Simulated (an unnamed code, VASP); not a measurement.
## Cross-check of HfS2 between VASP and the unnamed code

Wanted: the spread between two codes on one cell, functional and k mesh. The structure shown is the start of the unnamed-code relaxation below; VASP solves that cell, so the two are compared at the walk's first step.

Method: plane waves, with VASP 6.6.1 beside it; PBEsol, in the unnamed code.

### 1. Starting point

It takes space group P-3m1 (No. 164, trigonal). Conventional cell: a = 3.575 Å, b = 3.575 Å, c = 5.916 Å, α = 90.00°, β = 90.00°, γ = 120.00°. Nearest to Hf lie 6 S at 2.52 Å. Nearest to S lie 3 Hf at 2.52 Å. Farther neighbours and most contacts between anions are not listed.

### 2. The unnamed code: relaxation, PBEsol

The unnamed code runs on its PAW soft_1 files.

The two programs are compared at the cell with which this relaxation starts, whose forces are those of its first step.

input.yaml

```yaml
crystal:
  lattice:
    - [3.5750463404, 0.0, 0.0]
    - [-1.7875231702, 3.0960809505, 0.0]
    - [0.0, 0.0, 5.9164417601]
  atoms:
    - { symbol: Hf, position: [0.0, 0.0, 0.0] }
    - { symbol: S, position: [0.6666666667, 0.3333333333, 0.7562914222] }
    - { symbol: S, position: [0.3333333333, 0.6666666667, 0.2437085778] }
kpoints:
  mp_grid: { grid: [9, 9, 6] }
hamiltonian:
  xc: pbesol
  pseudopotentials: { kind: paw, paw: { folder: soft_1 }, xc_functional: pbe }
scf:
  occupations: { method: fixed }
  lower_state_search: "off"
output:
  forces: true
  stress: true
  eigenvalues: true
relax:
  adjacent_minimum: "off"
  f_tol: 0.001
  max_steps: 60
  cell: { stress_tol: 0.01, fix: [volume] }
```

On the command line:

```console
$ dft run input.yaml --threads 18 --pin off --max-ram 92160MiB --backend cuda --events-out ev --progress --plain --runs-dir out --max-vram 78GiB
```

Numbers of over 12 decimals in the logs are rounded to 6 here.

The log of the run:

```text
Engine: dft, aarch64-unknown-linux-gnu
Pseudopotentials: kind: paw
Pseudopotential: Hf, paw, valence charge 26, recommended cutoff 420 eV (normal), soft_1/Hf.paw
Pseudopotential: S, paw, valence charge 6, recommended cutoff 420 eV (normal), soft_1/S.paw
Functional definition: PBEsol
  exchange = pbesol_x
  correlation = pbesol_c
[...]
Crystal: 3 atoms, lattice volume = 65.487 Å³
Basis set: ecut = 420 eV, 1285 PW (Γ), exchange–correlation on 48×48×80 points (8 copies of the dense FFT grid, shifted against one another)
Bands: 23, of which v1, the nominal top of the filled ones, is band 19 counted from 1 (18 counted from 0)
Symmetry: 12 space group operations
Space group: P-3m1 (ITA 164), of the structure as read, at distance tolerance 4.0e-5 Å
k-points: 62 of 486
Non-local potential: Hf, projectors of the file, l = 0: 3, l = 1: 2, l = 2: 2, l = 3: 3
Non-local potential: S, projectors of the file, l = 0: 2, l = 1: 2, l = 2: 1
PAW form: soft (Blöchl's): semilocal exchange-correlation on the pseudo side does not see the compensation charge
PAW frozen core: Hf, regenerated for the run's functional, and the local potential with it (the file was generated under x = pbe(κ = 0.804, μ = 0.219515), c = pbe(β = 0.066725))
PAW frozen core: S, regenerated for the run's functional, and the local potential with it (the file was generated under x = pbe(κ = 0.804, μ = 0.219515), c = pbe(β = 0.066725))
PAW one-centre angular grid: Hf, 590 points (default); XC on 64 Gauss nodes
PAW one-centre angular grid: S, 110 points (default); XC on 64 Gauss nodes
Initial density: superposition of atomic densities (chi_scale 0.1, normalization cell, long waves kept (reshape's long-wave potential 0.08 eV rms))
Initial wavefunctions: pseudopotential atomic-orbital guess
[...]
Functional: x = pbesol(κ = 0.804, μ = 0.123457), c = pbesol(β = 0.046)
SCF iter   1: F=—  HF=-17375.220222 eV  |F-HF|=—  |Δ(HF+E_count)|=         —  Δρ=6.49e-2  dr2=8.72e0  ethr=3.10e-3  ⟨swp⟩=4.2  Hψ=5707  notcnv=0  defer=113
preconditioner: auto → Resta (q_TF=auto, 2.492 Å⁻¹)  ε∞=5.1  [insulator: Δε(μ)=0.329 eV  Ē_g=12.398 eV  n_scr=22 (ndim 8)  ℏωp=25.1 eV  f_vac=0.026  ε∞_Penn≈5.1]
SCF iter   2: F=—  HF=-17373.568419 eV  |F-HF|=—  |Δ(HF+E_count)|=    1.65e0  Δρ=2.37e-2  dr2=6.54e-1  ethr=3.10e-3  ⟨swp⟩=3.2  Hψ=3398  notcnv=0  defer=101
[...]
SCF iter   9: F=-17373.343217 eV  HF=-17373.343217 eV  |F-HF|=7.73e-8  |Δ(HF+E_count)|=   1.07e-6  Δρ=8.44e-6  dr2=5.42e-8  ethr=2.63e-10  ⟨swp⟩=9.3  Hψ=9220  notcnv=0
SCF 1 converged in 9 iterations: F = -17373.343217 eV  dr2 = 5.42e-8
  greatest PAW one-centre occupation: 0.998 electrons in one spin orbital (limit 2), on the Hf atom at site 0 (counted from 0), in its partial waves of l = 0
relax step   1: F+E_penalty+E_count = -17373.34321727 eV  Δ(F+E_penalty+E_count) = +0.000e0 eV  max|allowed force component| = 1.922e-1 eV/Å  Δτ_max = 0.0000 Å  P = +1.555 GPa  Ω = 65.487 Å³  fix = [volume]  reactions: volume +1.555 GPa  (9 SCF iters, dr2 threshold 1.00e-7 eV, accepted)
[...]
relax step   2: F+E_penalty+E_count = -17373.34520056 eV  Δ(F+E_penalty+E_count) = -1.983e-3 eV  max|allowed force component| = 1.578e-1 eV/Å  Δτ_max = 0.0316 Å  P = -0.466 GPa  Ω = 65.487 Å³  energy of the carried Pulay correction = -8.292e-18 eV  fix = [volume]  reactions: volume -0.466 GPa  (6 SCF iters, dr2 threshold 3.00e-7 eV, accepted)
[...]
relax step   3: F+E_penalty+E_count = -17373.34721122 eV  Δ(F+E_penalty+E_count) = -2.011e-3 eV  max|allowed force component| = 8.526e-5 eV/Å  Δτ_max = 0.0120 Å  P = +0.231 GPa  Ω = 65.487 Å³  energy of the carried Pulay correction = -1.106e-17 eV  fix = [volume]  reactions: volume +0.231 GPa  (5 SCF iters, dr2 threshold 3.00e-7 eV, accepted)
[...]
relax step   4: F+E_penalty+E_count = -17373.34722238 eV  Δ(F+E_penalty+E_count) = -1.116e-5 eV  max|allowed force component| = 2.087e-4 eV/Å  Δτ_max = 0.0004 Å  P = +0.265 GPa  Ω = 65.487 Å³  energy of the carried Pulay correction = +1.106e-17 eV  fix = [volume]  reactions: volume +0.265 GPa  (5 SCF iters, dr2 threshold 6.25e-9 eV, accepted)
[...]
relax step   5: F+E_penalty+E_count = -17373.34722929 eV  Δ(F+E_penalty+E_count) = -6.912e-6 eV  max|allowed force component| = 1.732e-4 eV/Å  Δτ_max = 0.0000 Å  P = +0.264 GPa  Ω = 65.487 Å³  fix = [volume]  reactions: volume +0.264 GPa  stress off target by 6.26e-4 GPa on what of the cell is left free  SCF on the basis re-selected at this cell (its energy is not comparable with the rows above)  (8 SCF iters)
basis re-selected at this cell: Δ(F+E_penalty+E_count) = -6.912e-6 eV, ΔP = -0.001 GPa vs the last step (what re-selecting the basis moved, of the pressure what is left beyond the Pulay correction that the steps carried, after the strain that the cell walked since its last selection, with what the two solves' SCF thresholds leave and, on support functions, any second-order correction that the steps lacked; it is no m [...]
SCF converged after 8 iterations
Free energy (F): -17373.347229 eV
Harris-Foulkes:  -17373.347229 eV  (|F-HF|=3.64e-12)
Internal energy: -17373.347229 eV  (E = F + TS)
E sigma→0 (E₀):  -17373.347229 eV
Fermi energy:    8.713761 eV
--- Per-component energies (eV) ---
  E_band       = -221.155472
  E_kinetic    = 617.212085
  E_local      = -9451.070585  (includes V_loc(G=0)·N_el)
  E_nonlocal   = 137.283219
  E_hartree    = 4488.485085
  E_xc         = -440.262195
  E_vxc        = -419.301811  (∫ρ·V_xc dr)
  E_paw        = -8761.525737  (= ΣΔE_a)
  E_vpaw       = -82.248611  (= ΣTr[D̂ρ^β])
  E_aug_tail   = 0.000089  (compensation charges beyond the density's cutoff)
  E_ewald      = -3964.844145
  E_core_change = 1.374955  (= ΣΔE_core)
  E_smearing   = -0.000000  (= −TS)
  E_closure    = 0.000000  (closes the sum)
  Σ components = -17373.347229   (vs F -17373.347229, Δ=0.00e0)
--- Forces (eV/Å), atoms counted from 1 ---
  atom   1  Hf     0.00000000     0.00000000     0.00000000
  atom   2  S      0.00000000     0.00000000    -0.00017319
  atom   3  S     -0.00000000    -0.00000000     0.00017319
  max |Σ_I F_I| component: 2.52e-29 eV/Å
--- Stress (GPa, compression-positive) ---
        0.264519      -0.000000       0.000000
        0.000000       0.264519      -0.000000
        0.000000      -0.000000       0.263581
  P = ⅓ Tr σ = 0.2642 GPa (2.642 kbar)
--- Band table (eV; the first three rows and the last of 62) ---
  k-point 0: bands = [... 15 lower, 5.8865, 8.6757, 8.6757, 8.7020, 10.6116, 10.6116, 11.1590, 14.0833]
  k-point 1: bands = [... 15 lower, 5.8967, 8.2183, 8.6394, 8.6394, 10.6002, 10.6002, 11.3125, 14.1908]
  k-point 2: bands = [... 15 lower, 5.9176, 7.2914, 8.5681, 8.5681, 10.5772, 10.5772, 11.4697, 14.4213]
  k-point 61: bands = [... 15 lower, 4.8743, 6.3851, 6.8026, 6.8026, 11.4711, 11.9571, 11.9571, 15.0175]
--- Relaxed structure (4 steps of the walk, 4 accepted, 1 SCFs on fresh bases) ---
  F+E_penalty+E_count = -17373.34722929 eV   max|allowed force component| = 1.732e-4 eV/Å   (the final SCF, on the basis selected at the relaxed cell)
  cell:  # Å, volume = 65.4869 Å³
    - [3.588064, 0.0, 0]
    - [-1.794032, 3.107354, 0]
    - [0, 0, 5.873590]
  atoms:
    - { symbol: Hf, position: [0, 0, 0] }
    - { symbol: S, position: [0.666667, 0.333333, 0.753037] }
    - { symbol: S, position: [0.333333, 0.666667, 0.246963] }
```

The job ended after 12 s (1 × NVIDIA GB200 (shared by up to 2 runs) with 18 threads of Arm Neoverse V2, shared host; peak memory 1.2 GiB).

Reading the cycles: dr2 is the Hartree energy of the density residual (eV), the measure of convergence; HF is the Harris–Foulkes estimate of the energy, which meets the free energy F at convergence.

### 3. VASP: single point, PBEsol, start cell, pair 1

The same cell, functional and mesh now go to VASP, with its own data sets.

Lines of VASP's logs that name or quote its potential files are left out.

INCAR

```
SYSTEM = HfS2
PREC = Accurate
ENCUT = 400
EDIFF = 1E-06
NELM = 120
ISMEAR = 0
SIGMA = 0.01
LREAL = .FALSE.
ALGO = Normal
GGA = PS
NBANDS = 17
LASPH = .TRUE.
LORBIT = 11
LWAVE = .FALSE.
LCHARG = .FALSE.
ISIF = 2
GGA_COMPAT = .FALSE.
EFERMI = MIDGAP
KPAR = 2
```

POSCAR

```
HfS2
1.0
    3.5750460000      0.0000000000      0.0000000000
   -1.7875230000      3.0960810000      0.0000000000
    0.0000000000      0.0000000000      5.9164420000
Hf S
1 2
Direct
    0.0000000000      0.0000000000      0.0000000000
    0.6666666667      0.3333333333      0.7562913657
    0.3333333333      0.6666666667      0.2437086343
```

KPOINTS

```
Automatic mesh
0
Gamma
9 9 6
0 0 0
```

PAW data sets: Hf_pv and S (PBE family, release 64).

On the command line:

```console
$ mpirun -np 2 vasp_std
```

The log of the run:

```text
[banner, memory and clock lines left out]
running    2 mpi-ranks, on    1 nodes
 distrk:  each k-point on    1 cores,    2 groups
 distr:  one band on    1 cores,    1 groups

 POSCAR found type information on POSCAR HfS
 POSCAR found :  2 types and       3 ions
|                                                                             |
|               ----> ADVICE to this user running VASP <----                  |
|                                                                             |
|     You enforced a specific xc type in the INCAR file but a different       |
|     [... a line on the potential file left out ...]
|     I HOPE YOU KNOW WHAT YOU ARE DOING!                                     |
|                                                                             |

 LDA part: xc-table for (Slater+PW92), standard interpolation
 POSCAR, INCAR and KPOINTS ok, starting setup
 FFT: planning ... GRIDC
 FFT: planning ... GRID_SOFT
 FFT: planning ... GRID
 WAVECAR not read
 entering main loop
       N       E                     dE             d eps       ncg     rms          rms(c)
DAV:   1     0.815785834576E+02    0.81579E+02   -0.96171E+03  2108   0.940E+02
DAV:   2    -0.210361277863E+02   -0.10261E+03   -0.99702E+02  2798   0.223E+02
DAV:   3    -0.255998828070E+02   -0.45638E+01   -0.45517E+01  2830   0.426E+01
DAV:   4    -0.256521507120E+02   -0.52268E-01   -0.52244E-01  2931   0.533E+00
DAV:   5    -0.256531807630E+02   -0.10301E-02   -0.10299E-02  2935   0.688E-01    0.536E+01
DAV:   6    -0.241814587227E+02    0.14717E+01   -0.39354E+00  2468   0.976E+00    0.385E+01
DAV:   7    -0.241285418006E+02    0.52917E-01   -0.16654E+00  2835   0.745E+00    0.329E+00
DAV:   8    -0.240643597774E+02    0.64182E-01   -0.28192E-01  2498   0.309E+00    0.197E+00
DAV:   9    -0.240615281952E+02    0.28316E-02   -0.30030E-02  2788   0.102E+00    0.689E-01
DAV:  10    -0.240616199891E+02   -0.91794E-04   -0.26507E-03  2602   0.281E-01    0.328E-01
DAV:  11    -0.240616675846E+02   -0.47596E-04   -0.22811E-04  2818   0.949E-02    0.262E-01
DAV:  12    -0.240616467154E+02    0.20869E-04   -0.74585E-05  2521   0.476E-02    0.245E-02
DAV:  13    -0.240616485423E+02   -0.18269E-05   -0.58303E-06  2833   0.149E-02    0.552E-03
DAV:  14    -0.240616486764E+02   -0.13410E-06   -0.28567E-07  1590   0.333E-03
   1 F= -.24061649E+02 E0= -.24061649E+02  d E =0.000000E+00
```

From OUTCAR (step 3):

```text
ion  position               nearest neighbor table
   1  0.000  0.000  0.000-   2 2.52   3 2.52   2 2.52   3 2.52   2 2.52   3 2.52
   2  0.667  0.333  0.756-   1 2.52   1 2.52   1 2.52
   3  0.333  0.667  0.244-   1 2.52   1 2.52   1 2.52

  LATTYP: Found a hexagonal cell.
 ALAT       =     3.5750460000
 C/A-ratio  =     1.6549275170

 Subroutine GETGRP returns: Found 12 space group operations
 (whereof 12 operations were pure point group operations)

The static configuration has the point symmetry D_3d.

 Found     62 irreducible k-points:

   k-points           NKPTS =     62   k-points in BZ     NKDIM =     62   number of bands    NBANDS=     17

   dimension x,y,z NGX =    24 NGY =   24 NGZ =   40
   dimension x,y,z NGXF=    48 NGYF=   48 NGZF=   80

   ENCUT  =  400.0 eV  29.40 Ry    5.42 a.u.   5.83  5.83  9.65*2*pi/ulx,y,z

   NELECT =      22.0000    total number of electrons

 k-points in reciprocal lattice and weights: Automatic mesh
   0.00000000  0.00000000  0.00000000       0.002
   0.11111111  0.00000000  0.00000000       0.012
   0.22222222  0.00000000  0.00000000       0.012
   0.33333333 -0.00000000  0.00000000       0.012
   0.44444444  0.00000000  0.00000000       0.012
   0.11111111  0.11111111  0.00000000       0.012
   0.22222222  0.11111111  0.00000000       0.025
   0.33333333  0.11111111  0.00000000       0.025
   0.44444444  0.11111111  0.00000000       0.012
[...]
0.33333333  0.22222222  0.50000000       0.025
   0.33333333  0.33333333  0.50000000       0.004

 average (electrostatic) potential at core
       1 -38.6063       2 -87.1475       3 -87.1475

 E-fermi :   3.8466

 k-point     1 :       0.0000    0.0000    0.0000
  band No.  band energies     occupation
    ...
      7       0.5670      2.00000
      8       0.5670      2.00000
      9       3.3190      2.00000
     10       3.3679      2.00000
     11       3.3679      2.00000
     12       5.3290      0.00000
     13       5.3290      0.00000
     14       5.8898      0.00000
     15       8.9076      0.00000
     16       8.9076      0.00000
    ...

 k-point     2 :       0.1111    0.0000    0.0000
  band No.  band energies     occupation
    ...
      7       0.3689      2.00000
      8       0.6465      2.00000
      9       2.4481      2.00000
     10       2.9997      2.00000
     11       3.3621      2.00000
     12       5.3234      0.00000
     13       5.7692      0.00000
     14       6.1286      0.00000
     15       8.4483      0.00000
     16       8.8868      0.00000
    ...

 k-point     3 :       0.2222    0.0000    0.0000
  band No.  band energies     occupation
    ...
      7       0.0673      2.00000
      8       0.8124      2.00000
      9       0.9335      2.00000
     10       2.4522      2.00000
     11       3.0503      2.00000
     12       4.9998      0.00000
     13       6.4797      0.00000
     14       6.6690      0.00000
     15       8.7623      0.00000
     16       9.0647      0.00000
    ...

  Total        0.4703668      0.4703669      0.4095521      0.0000000      0.0000000      0.0000000
  in kB       11.5078104     11.5078129     10.0199407      0.0000000      0.0000000      0.0000000
  external PRESSURE =      11.0118547 kB  Pullay stress =       0.0000000 kB

  energy-cutoff  :      400.00
  volume of cell :       65.49
      direct lattice vectors                 reciprocal lattice vectors
     3.575046000  0.000000000  0.000000000     0.279716681  0.161494483  0.000000000
    -1.787523000  3.096081000  0.000000000     0.000000000  0.322988966  0.000000000
     0.000000000  0.000000000  5.916442000     0.000000000  0.000000000  0.169020503

 POSITION                                       TOTAL-FORCE (eV/Angst)
 -----------------------------------------------------------------------------------
      0.00000      0.00000      0.00000         0.000000      0.000000      0.000000
      1.78752      1.03203      4.47455        -0.000000     -0.000000     -0.140815
     -0.00000      2.06405      1.44189         0.000000      0.000000      0.140815
 -----------------------------------------------------------------------------------
    total drift:                                0.000000     -0.000000      0.000000

  FREE ENERGIE OF THE ION-ELECTRON SYSTEM (eV)
  ---------------------------------------------------
  free  energy   TOTEN  =       -24.0616486764 eV

  energy  without entropy=      -24.0616486764  energy(sigma->0) =      -24.06164868

 total charge
# of ion       s       p       d       tot
------------------------------------------
    1        0.319   6.564   1.505   8.387
    2        1.337   2.414   0.000   3.752
    3        1.337   2.414   0.000   3.752
--------------------------------------------------
tot          2.993  11.392   1.505  15.890

[... 3 further parts left out ...]
```

Harder data sets than Hf_pv exist (the GW ones), and pressures, volumes and forces can shift noticeably with them.

### 4. Differences

Known differences besides the potentials themselves: fixed occupations in the unnamed code, narrow Gaussian smearing in VASP; the data sets hold 38 valence electrons in the unnamed code (on its PAW soft_1 files) and 22 in VASP; the cutoff is 420 eV in the unnamed code and 400 eV in VASP; the unnamed code makes its cores anew for this functional, VASP keeps those of its PBE data sets. Total energies have different zeros and are not compared.

Forces (eV/Å; atoms numbered as in POSCAR):

| atom | unnamed code x, y, z | VASP x, y, z |
| --- | --- | --- |
| Hf1 | 0.000, 0.000, 0.000 | 0.000, 0.000, 0.000 |
| S2 | 0.000, 0.000, -0.192 | 0.000, 0.000, -0.141 |
| S3 | 0.000, 0.000, 0.192 | 0.000, 0.000, 0.141 |

The forces differ by 24 meV/Å r.m.s., which is 36.5 % of the r.m.s. force of 0.066 eV/Å (both taken over all components).

### 5. The unnamed code: relaxation, PBEsol

The two programs are compared at the cell with which this relaxation starts, whose forces are those of its first step. The cell compared in this pair holds 67.48 Å³, against 65.49 Å³ for the pair before.

The structure compared here is the start of the unnamed-code relaxation; VASP solves that cell, so the two are compared at the walk's first step.

Changes to input.yaml since step 2:

```diff
@@ -2,5 +2,5 @@
   lattice:
-    - [3.5750463404, 0.0, 0.0]
-    - [-1.7875231702, 3.0960809505, 0.0]
-    - [0.0, 0.0, 5.9164417601]
+    - [3.6109788621, 0.0, 0.0]
+    - [-1.805489431, 3.1271994271, 0.0]
+    - [0.0, 0.0, 5.9759074708]
   atoms:
```

On the command line:

```console
$ dft run input.yaml --threads 18 --pin off --max-ram 92160MiB --backend cuda --events-out ev --progress --plain --runs-dir out --max-vram 78GiB
```

The log of the run:

```text
[...]
Crystal: 3 atoms, lattice volume = 67.481 Å³
Basis set: ecut = 420 eV, 1303 PW (Γ), exchange–correlation on 50×50×80 points (8 copies of the dense FFT grid, shifted against one another)
Bands: 23, of which v1, the nominal top of the filled ones, is band 19 counted from 1 (18 counted from 0)
Symmetry: 12 space group operations
[...]
--- Relaxed structure (4 steps of the walk, 4 accepted, 1 SCFs on fresh bases) ---
[...]
cell:  # Å, volume = 67.4814 Å³
    - [3.597120, -2.875671897231771e-11, 1.1491538589618195e-18]
    - [-1.798560, 3.115198, 2.5742107998741163e-19]
    - [1.9017660842602407e-18, 1.589902798437739e-18, 6.022042]
  atoms:
    - { symbol: Hf, position: [0, 0, 0] }
    - { symbol: S, position: [0.666667, 0.333333, 0.759549] }
    - { symbol: S, position: [0.333333, 0.666667, 0.240451] }
[key lines of the parts left out:]
SCF converged after 8 iterations
Free energy (F): -17373.347340 eV
Fermi energy:    8.214098 eV
P = ⅓ Tr σ = -0.1975 GPa (-1.975 kbar)
```

The job ended after 3.4 s (1 × NVIDIA GB200 (shared by up to 2 runs) with 18 threads of Arm Neoverse V2, shared host; peak memory 1.1 GiB).

(Continued in part 2 of 2.)

[Lines on the potential files, build, host, timing and source positions are cut from VASP's logs without a mark.]

[Logs are printed without paths, hosts, clocks, repeated set-up lines and the standing remarks that a program may print on its own settings, such as how far it seeks lower states.]

[Hosts, paths, dates, database ids (printed as entryN), source tags and the programs' standing remarks are cut or masked in the printed files.]

[VASP runs that did not converge can be left out without a line of their own.]
